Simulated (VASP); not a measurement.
# HgPd (P4/mmm) in VASP: single point with PBEsol

Aim: the single point of HgPd with PBEsol.

Program: VASP 6.6.1. These are calculated values, not measurements. Logs are shortened: lines on timing, memory, paths and dates and some standing lists are left out, and cuts for length are marked.

**1. The cell of the first run**

The structure is tetragonal, space group P4/mmm (No. 123). The conventional cell has a = 2.479 Å, b = 2.479 Å, c = 3.033 Å, α = 90.00°, β = 90.00°, γ = 90.00°. Hg (site symmetry 4/mmm) has 8 Pd at 2.32 Å and 6 Hg at 2.48 to 3.03 Å within 3.1 Å. Within 3.1 Å of Pd (site symmetry 4/mmm) lie 8 Hg at 2.32 Å and 6 Pd at 2.48 to 3.03 Å.

**2. Single point, PBEsol (9.32 Å³/atom)**

INCAR

```
ALGO = Normal
EDIFF = 1E-6
ENCUT = 630
GGA = PS
GGA_COMPAT = F
ISIF = 2
ISMEAR = -1
LASPH = T
LCHARG = T
LELF = T
LREAL = F
LVHAR = T
LWAVE = F
NBANDS = 26
NELM = 120
PREC = Accurate
SIGMA = 0.05
```

KPOINTS

```
k-points
0
Gamma
  12 12 10
```

POSCAR

```
HgPd
1.0
    2.4792661648      0.0000000000      0.0000000000
    0.0000000000      2.4792661648      0.0000000000
    0.0000000000      0.0000000000      3.0331273438
Hg Pd
1 1
Direct
    0.0000000000      0.0000000000      0.0000000000
    0.5000000000      0.5000000000      0.5000000000
```

Potentials or basis: VASP PAW PBE potentials, release 64 (Hg_sv_GW, Pd_sv_GW).

Run with:

```bash
$ cat potpaw_PBE.64/Hg_sv_GW/POTCAR potpaw_PBE.64/Pd_sv_GW/POTCAR > POTCAR
$ mpirun -np 1 vasp_std > vasp.out
```

OUTCAR:

```text
EDIFF = 1E-6
   ENCUT = 630
   GGA = PS
   ISIF = 2
   ISMEAR = -1
   LASPH = T
   LREAL = F
   NELM = 120
   PREC = Accurate

 ion  position               nearest neighbor table
   1  0.000  0.000  0.000-   2 2.32   2 2.32   2 2.32   2 2.32   2 2.32   2 2.32   2 2.32   2 2.32

   2  0.500  0.500  0.500-   1 2.32   1 2.32   1 2.32   1 2.32   1 2.32   1 2.32   1 2.32   1 2.32

  LATTYP: Found a simple tetragonal cell.
 ALAT       =     2.4792661648
 C/A-ratio  =     1.2233972241

  Lattice vectors:

 A1 = (   2.4792661648,   0.0000000000,   0.0000000000)
 A2 = (   0.0000000000,   2.4792661648,   0.0000000000)
 A3 = (   0.0000000000,   0.0000000000,   3.0331273438)

Analysis of symmetry for initial positions (statically):
=====================================================================
 Subroutine PRICEL returns:
 Original cell was already a primitive cell.

 Routine SETGRP: Setting up the symmetry group for a
 simple tetragonal supercell.

 Subroutine GETGRP returns: Found 16 space group operations
 (whereof 16 operations were pure point group operations)
 out of a pool of 16 trial point group operations.

The static configuration has the point symmetry D_4h.

Analysis of symmetry for dynamics (positions and initial velocities):
=====================================================================
 Subroutine PRICEL returns:
 Original cell was already a primitive cell.

 Routine SETGRP: Setting up the symmetry group for a
 simple tetragonal supercell.

 Subroutine GETGRP returns: Found 16 space group operations
 (whereof 16 operations were pure point group operations)
 out of a pool of 16 trial point group operations.

The dynamic configuration has the point symmetry D_4h.

 Subroutine INISYM returns: Found 16 space group operations
 (whereof 16 operations are pure point group operations),
 and found     1 'primitive' translations

----------------------------------------------------------------------------------------

                                     Primitive cell

  volume of cell :      18.6439

  direct lattice vectors                    reciprocal lattice vectors
     2.479266165  0.000000000  0.000000000     0.403345157  0.000000000  0.000000000
     0.000000000  2.479266165  0.000000000     0.000000000  0.403345157  0.000000000
     0.000000000  0.000000000  3.033127344     0.000000000  0.000000000  0.329692719

  length of vectors
     2.479266165  2.479266165  3.033127344     0.403345157  0.403345157  0.329692719

  position of ions in fractional coordinates (direct lattice)
     0.000000000  0.000000000  0.000000000
     0.500000000  0.500000000  0.500000000

  ion indices of the primitive-cell ions
   primitive index   ion index
                 1           1
                 2           2

----------------------------------------------------------------------------------------

 KPOINTS: k-points

Automatic generation of k-mesh.
 Grid dimensions read from file:
 generate k-points for:   12   12   10

 Generating k-lattice:

  Cartesian coordinates                     Fractional coordinates (reciprocal lattice)
     0.033612096  0.000000000  0.000000000     0.083333333  0.000000000  0.000000000
     0.000000000  0.033612096  0.000000000     0.000000000  0.083333333  0.000000000
     0.000000000  0.000000000  0.032969272     0.000000000  0.000000000  0.100000000

  Length of vectors
     0.033612096  0.033612096  0.032969272

  Shift w.r.t. Gamma in fractional coordinates (k-lattice)
     0.000000000  0.000000000  0.000000000

 Subroutine IBZKPT returns following result:
 ===========================================

 Found    168 irreducible k-points:

 Following reciprocal coordinates:
            Coordinates               Weight
  0.000000  0.000000  0.000000      1.000000
  0.083333  0.000000  0.000000      4.000000
  0.166667  0.000000  0.000000      4.000000
  0.250000  0.000000  0.000000      4.000000
  0.333333  0.000000  0.000000      4.000000
  0.416667  0.000000  0.000000      4.000000
[... 16 lines left out ...]
  0.333333  0.333333  0.000000      4.000000
  0.416667  0.333333  0.000000      8.000000
 [... further k-points ...]
   k-points           NKPTS =    168   k-points in BZ     NKDIM =    168   number of bands    NBANDS=     26
   number of dos      NEDOS =    301   number of ions     NIONS =      2
   total plane-waves  NPLWV =  11200
   dimension x,y,z NGX =    20 NGY =   20 NGZ =   28
   dimension x,y,z NGXF=    40 NGYF=   40 NGZF=   56
   ions per type =               1   1
   NGX,Y,Z   is equivalent  to a cutoff of  13.41, 13.41, 15.35 a.u.
   NGXF,Y,Z  is equivalent  to a cutoff of  26.82, 26.82, 30.69 a.u.
 SYSTEM =  unknown system
   PREC   = accura    normal or accurate (medium, high low for compatibility)
   ISTART =      0    job   : 0-new  1-cont  2-samecut
   ICHARG =      2    charge: 1-file 2-atom 10-const
   ISPIN  =      1    spin polarized calculation?
   LNONCOLLINEAR =      F non collinear calculations
   LSORBIT =      F    spin-orbit coupling
   LASPH  =      T    aspherical Exc in radial PAW
   ENCUT  =  630.0 eV  46.30 Ry    6.80 a.u.   5.07  5.07  6.21*2*pi/ulx,y,z
   NELM   =    120;   NELMIN=  2; NELMDL= -5     # of ELM steps
   EDIFF  = 0.1E-05   stopping-criterion for ELM
   LREAL  =      F    real-space projection
   EDIFFG = 0.1E-04   stopping-criterion for IOM
   NSW    =      0    number of steps for IOM
   IBRION =     -1    ionic relax: 0-MD 1-quasi-New 2-CG
   NFREE  =      0    steps in history (QN), initial steepest desc. (CG)
   ISIF   =      2    stress and relaxation
   ISYM   =      2    0-nonsym 1-usesym 2-fastsym
   POTIM  = 0.5000    time-step for ionic-motion
   TEBEG  =    0.0;   TEEND  =   0.0 temperature during run
   PSTRESS=    0.0 pullay stress
   NELECT =      38.0000    total number of electrons
   NUPDOWN=      -1.0000    fix difference up-down
   EMIN   =  10.00;   EMAX   =-10.00  energy-range for DOS
   EFERMI =   0.00;   METHOD = LEGACY
   ISMEAR =    -1;   SIGMA  =   0.05  broadening in eV -4-tet -1-fermi 0-gaus
   EFERMI_NEDOS =   21; number of points for ismear=-14 and -15
   IALGO  =     38    algorithm
   IMIX   =      4    mixing-type and parameters
     AMIX     =   0.40;   BMIX     =  1.00
     AMIX_MAG =   1.60;   BMIX_MAG =  1.00
  volume/ion in A,a.u.               =       9.32        62.91
  Fermi-wavevector in a.u.,A,eV,Ry     =   2.075664  3.922436 58.619081  4.308381
  Thomas-Fermi vector in A             =   3.072079
   LORBIT       =      0    0 simple, 1 ext, 2 COOP (PROOUT), +10 PAW based schemes
   GGA     = PS    functional components
   LHFCALC =     F    Hartree Fock is set to
   AEXX    =    0.0000 exact exchange contribution
   IVDW    =     0    specifies the selected vdW correction
   LEPSILON=     F    determine dielectric tensor
   LRPA    =     F    only Hartree local field effects (RPA)
 non-spin polarized calculation
  energy-cutoff  :      630.00
  volume of cell :       18.64
 maximum number of plane-waves:       688
   NGX = 11   NGY = 11   NGZ = 13

 number of electron      38.0000003 magnetization

 Free energy of the ion-electron system (eV)
  ---------------------------------------------------
  ext. energy  EPLUGINS =         0.00000000
  ---------------------------------------------------
  free energy    TOTEN  =         5.93473170 eV

  energy without entropy =        5.93796494  energy(sigma->0) =        5.93634832

 E-fermi :  21.2896     XC(G=0): -17.4291

 val. band max:       21.2750127011   @ k =   0.5000   0.0833   0.2000
 cond. band min:      21.3669233671   @ k =   0.5000   0.5000   0.1000
 fundamental gap:      0.0919106660
 Fermi energy:        21.2895769052

 k-point     1 :       0.0000    0.0000    0.0000
  band No.  band energies     occupation
      1     -97.4485      2.00000
      2     -65.9855      2.00000
      3     -45.9736      2.00000
      4     -45.7784      2.00000
      5     -45.7784      2.00000
      6     -32.0157      2.00000
[... 18 lines left out ...]
     25      38.2789      0.00000
     26      38.2789      0.00000

 k-point     2 :       0.0833    0.0000    0.0000
  band No.  band energies     occupation
      1     -97.4466      2.00000
      2     -65.9805      2.00000
      3     -45.9686      2.00000
      4     -45.8113      2.00000
      5     -45.7750      2.00000
      6     -32.0161      2.00000
[... 18 lines left out ...]
     25      38.0247      0.00000
     26      38.7599      0.00000

 k-point     3 :       0.1667    0.0000    0.0000
  band No.  band energies     occupation
      1     -97.4415      2.00000
      2     -65.9669      2.00000
      3     -45.9550      2.00000
      4     -45.9007      2.00000
      5     -45.7656      2.00000
      6     -32.0175      2.00000
[... 18 lines left out ...]
     25      37.5266      0.00000
     26      40.1330      0.00000

 k-point     4 :       0.2500    0.0000    0.0000
  band No.  band energies     occupation
      1     -97.4346      2.00000
      2     -65.9482      2.00000
      3     -46.0213      2.00000
      4     -45.9363      2.00000
      5     -45.7528      2.00000
      6     -32.0194      2.00000
[... 18 lines left out ...]
     25      37.1129      0.00000
     26      42.2121      0.00000

 k-point     5 :       0.3333    0.0000    0.0000
  band No.  band energies     occupation
      1     -97.4276      2.00000
      2     -65.9294      2.00000
      3     -46.1404      2.00000
      4     -45.9176      2.00000
      5     -45.7399      2.00000
      6     -32.1678      2.00000
[... 18 lines left out ...]
     25      38.7611      0.00000
     26      40.2292      0.00000

 k-point     6 :       0.4167    0.0000    0.0000
  band No.  band energies     occupation
      1     -97.4225      2.00000
      2     -65.9157      2.00000
      3     -46.2265      2.00000
      4     -45.9038      2.00000
      5     -45.7305      2.00000
      6     -32.3076      2.00000
[... 427 lines left out ...]
 k-point    21 :       0.4167    0.2500    0.0000
  band No.  band energies     occupation
      1     -97.4089      2.00000
      2     -65.8746      2.00000
      3     -46.2155      2.00000
      4     -45.9885      2.00000
      5     -45.8771      2.00000
      6     -32.2295      2.00000
[... 18 lines left out ...]
     25      36.9820      0.00000
     26      39.5329      0.00000

 k-point    22 :       0.5000    0.2500    0.0000
  band No.  band energies     occupation
      1     -97.4070      2.00000
      2     -65.8693      2.00000
      3     -46.2477      2.00000
      4     -45.9863      2.00000
      5     -45.8728      2.00000
      6     -32.2755      2.00000
[... 18 lines left out ...]
     25      36.5833      0.00000
     26      37.8037      0.00000

 k-point    23 :       0.3333    0.3333    0.0000
  band No.  band energies     occupation
      1     -97.4071      2.00000
      2     -65.8688      2.00000
      3     -46.1251      2.00000
      4     -46.1144      2.00000
      5     -45.8743      2.00000
      6     -32.0893      2.00000
[... 18 lines left out ...]
     25      36.9813      0.00000
     26      40.1884      0.00000

 k-point    24 :       0.4167    0.3333    0.0000
  band No.  band energies     occupation
      1     -97.4021      2.00000
      2     -65.8539      2.00000
      3     -46.2102      2.00000
      4     -46.1148      2.00000
      5     -45.8637      2.00000
      6     -32.1911      2.00000
[... 18 lines left out ...]
     25      35.7369      0.00000
     26      38.3039      0.00000

 [... further k-points ...]
[... 5 lines left out ...]
  --------------------------------------------------------------------------------------
  -------------------------------------------------------------------------------------
  Total       51.8214487     51.8214487     52.1270413      0.0000000      0.0000000      0.0000000
  in kB     4453.3125902   4453.3125902   4479.5739101      0.0000000      0.0000000      0.0000000
  external PRESSURE =    4462.0663635 kB  Pullay stress =       0.0000000 kB

 VOLUME and BASIS-vectors are now :
 -----------------------------------------------------------------------------
  energy-cutoff  :      630.00
  volume of cell :       18.64
      direct lattice vectors                 reciprocal lattice vectors
     2.479266165  0.000000000  0.000000000     0.403345157  0.000000000  0.000000000
     0.000000000  2.479266165  0.000000000     0.000000000  0.403345157  0.000000000
     0.000000000  0.000000000  3.033127344     0.000000000  0.000000000  0.329692719

 POSITION                                       TOTAL-FORCE (eV/Angst)
 -----------------------------------------------------------------------------------
      0.00000      0.00000      0.00000         0.000000      0.000000      0.000000
      1.23963      1.23963      1.51656         0.000000      0.000000      0.000000
 -----------------------------------------------------------------------------------
    total drift:                                0.000000      0.000000      0.000000

  FREE ENERGIE OF THE ION-ELECTRON SYSTEM (eV)
  ---------------------------------------------------
  free  energy   TOTEN  =         5.9347317033 eV

  energy  without entropy=        5.9379649426  energy(sigma->0) =        5.93634832
```

It took 44 s on 1 thread of Intel Xeon 6975P-C (Granite Rapids), shared host; peak memory 0.27 GiB.

What came out:

```yaml
Free_energy: 5.9347 eV
Pressure: 446.2 GPa
Band_gap_on_the_k_mesh: zero (bands 19 and 20 overlap by 8.79 eV)
```

Levels at points of the mesh, in eV from the Fermi level:
```csv
k point,band 15,band 16,band 17,band 18,band 19,band 20,band 21,band 22,band 23,band 24
"(0.00, 0.00, 0.00)",-7.84,-5.32,-2.94,-2.60,-2.60,2.16,9.24,9.24,12.14,16.26
"(0.50, 0.00, 0.00)",-9.46,-8.82,-6.55,-5.30,-3.83,0.35,14.03,14.21,16.33,16.58
"(0.50, 0.50, 0.00)",-3.28,-2.19,-2.19,-2.10,-2.10,-1.93,8.62,10.81,10.81,12.29
"(0.00, 0.00, 0.50)",-9.07,-8.71,-6.23,-6.23,-4.74,-4.04,16.37,16.44,17.95,17.95
"(0.50, 0.00, 0.50)",-6.48,-4.74,-3.67,-2.93,-2.84,-2.50,5.91,9.60,10.88,11.44
"(0.50, 0.50, 0.50)",-9.19,-6.99,-4.41,-1.89,4.45,7.71,7.71,9.52,9.52,10.31
```

Caveat: the cell stands under pressure; the PAW data sets were made with another functional, which shifts forces and pressure a little; spin-orbit coupling is left out, which moves the levels of the heavy elements.

The gap in the log of VASP goes by the Fermi energy; the results here count the filled bands.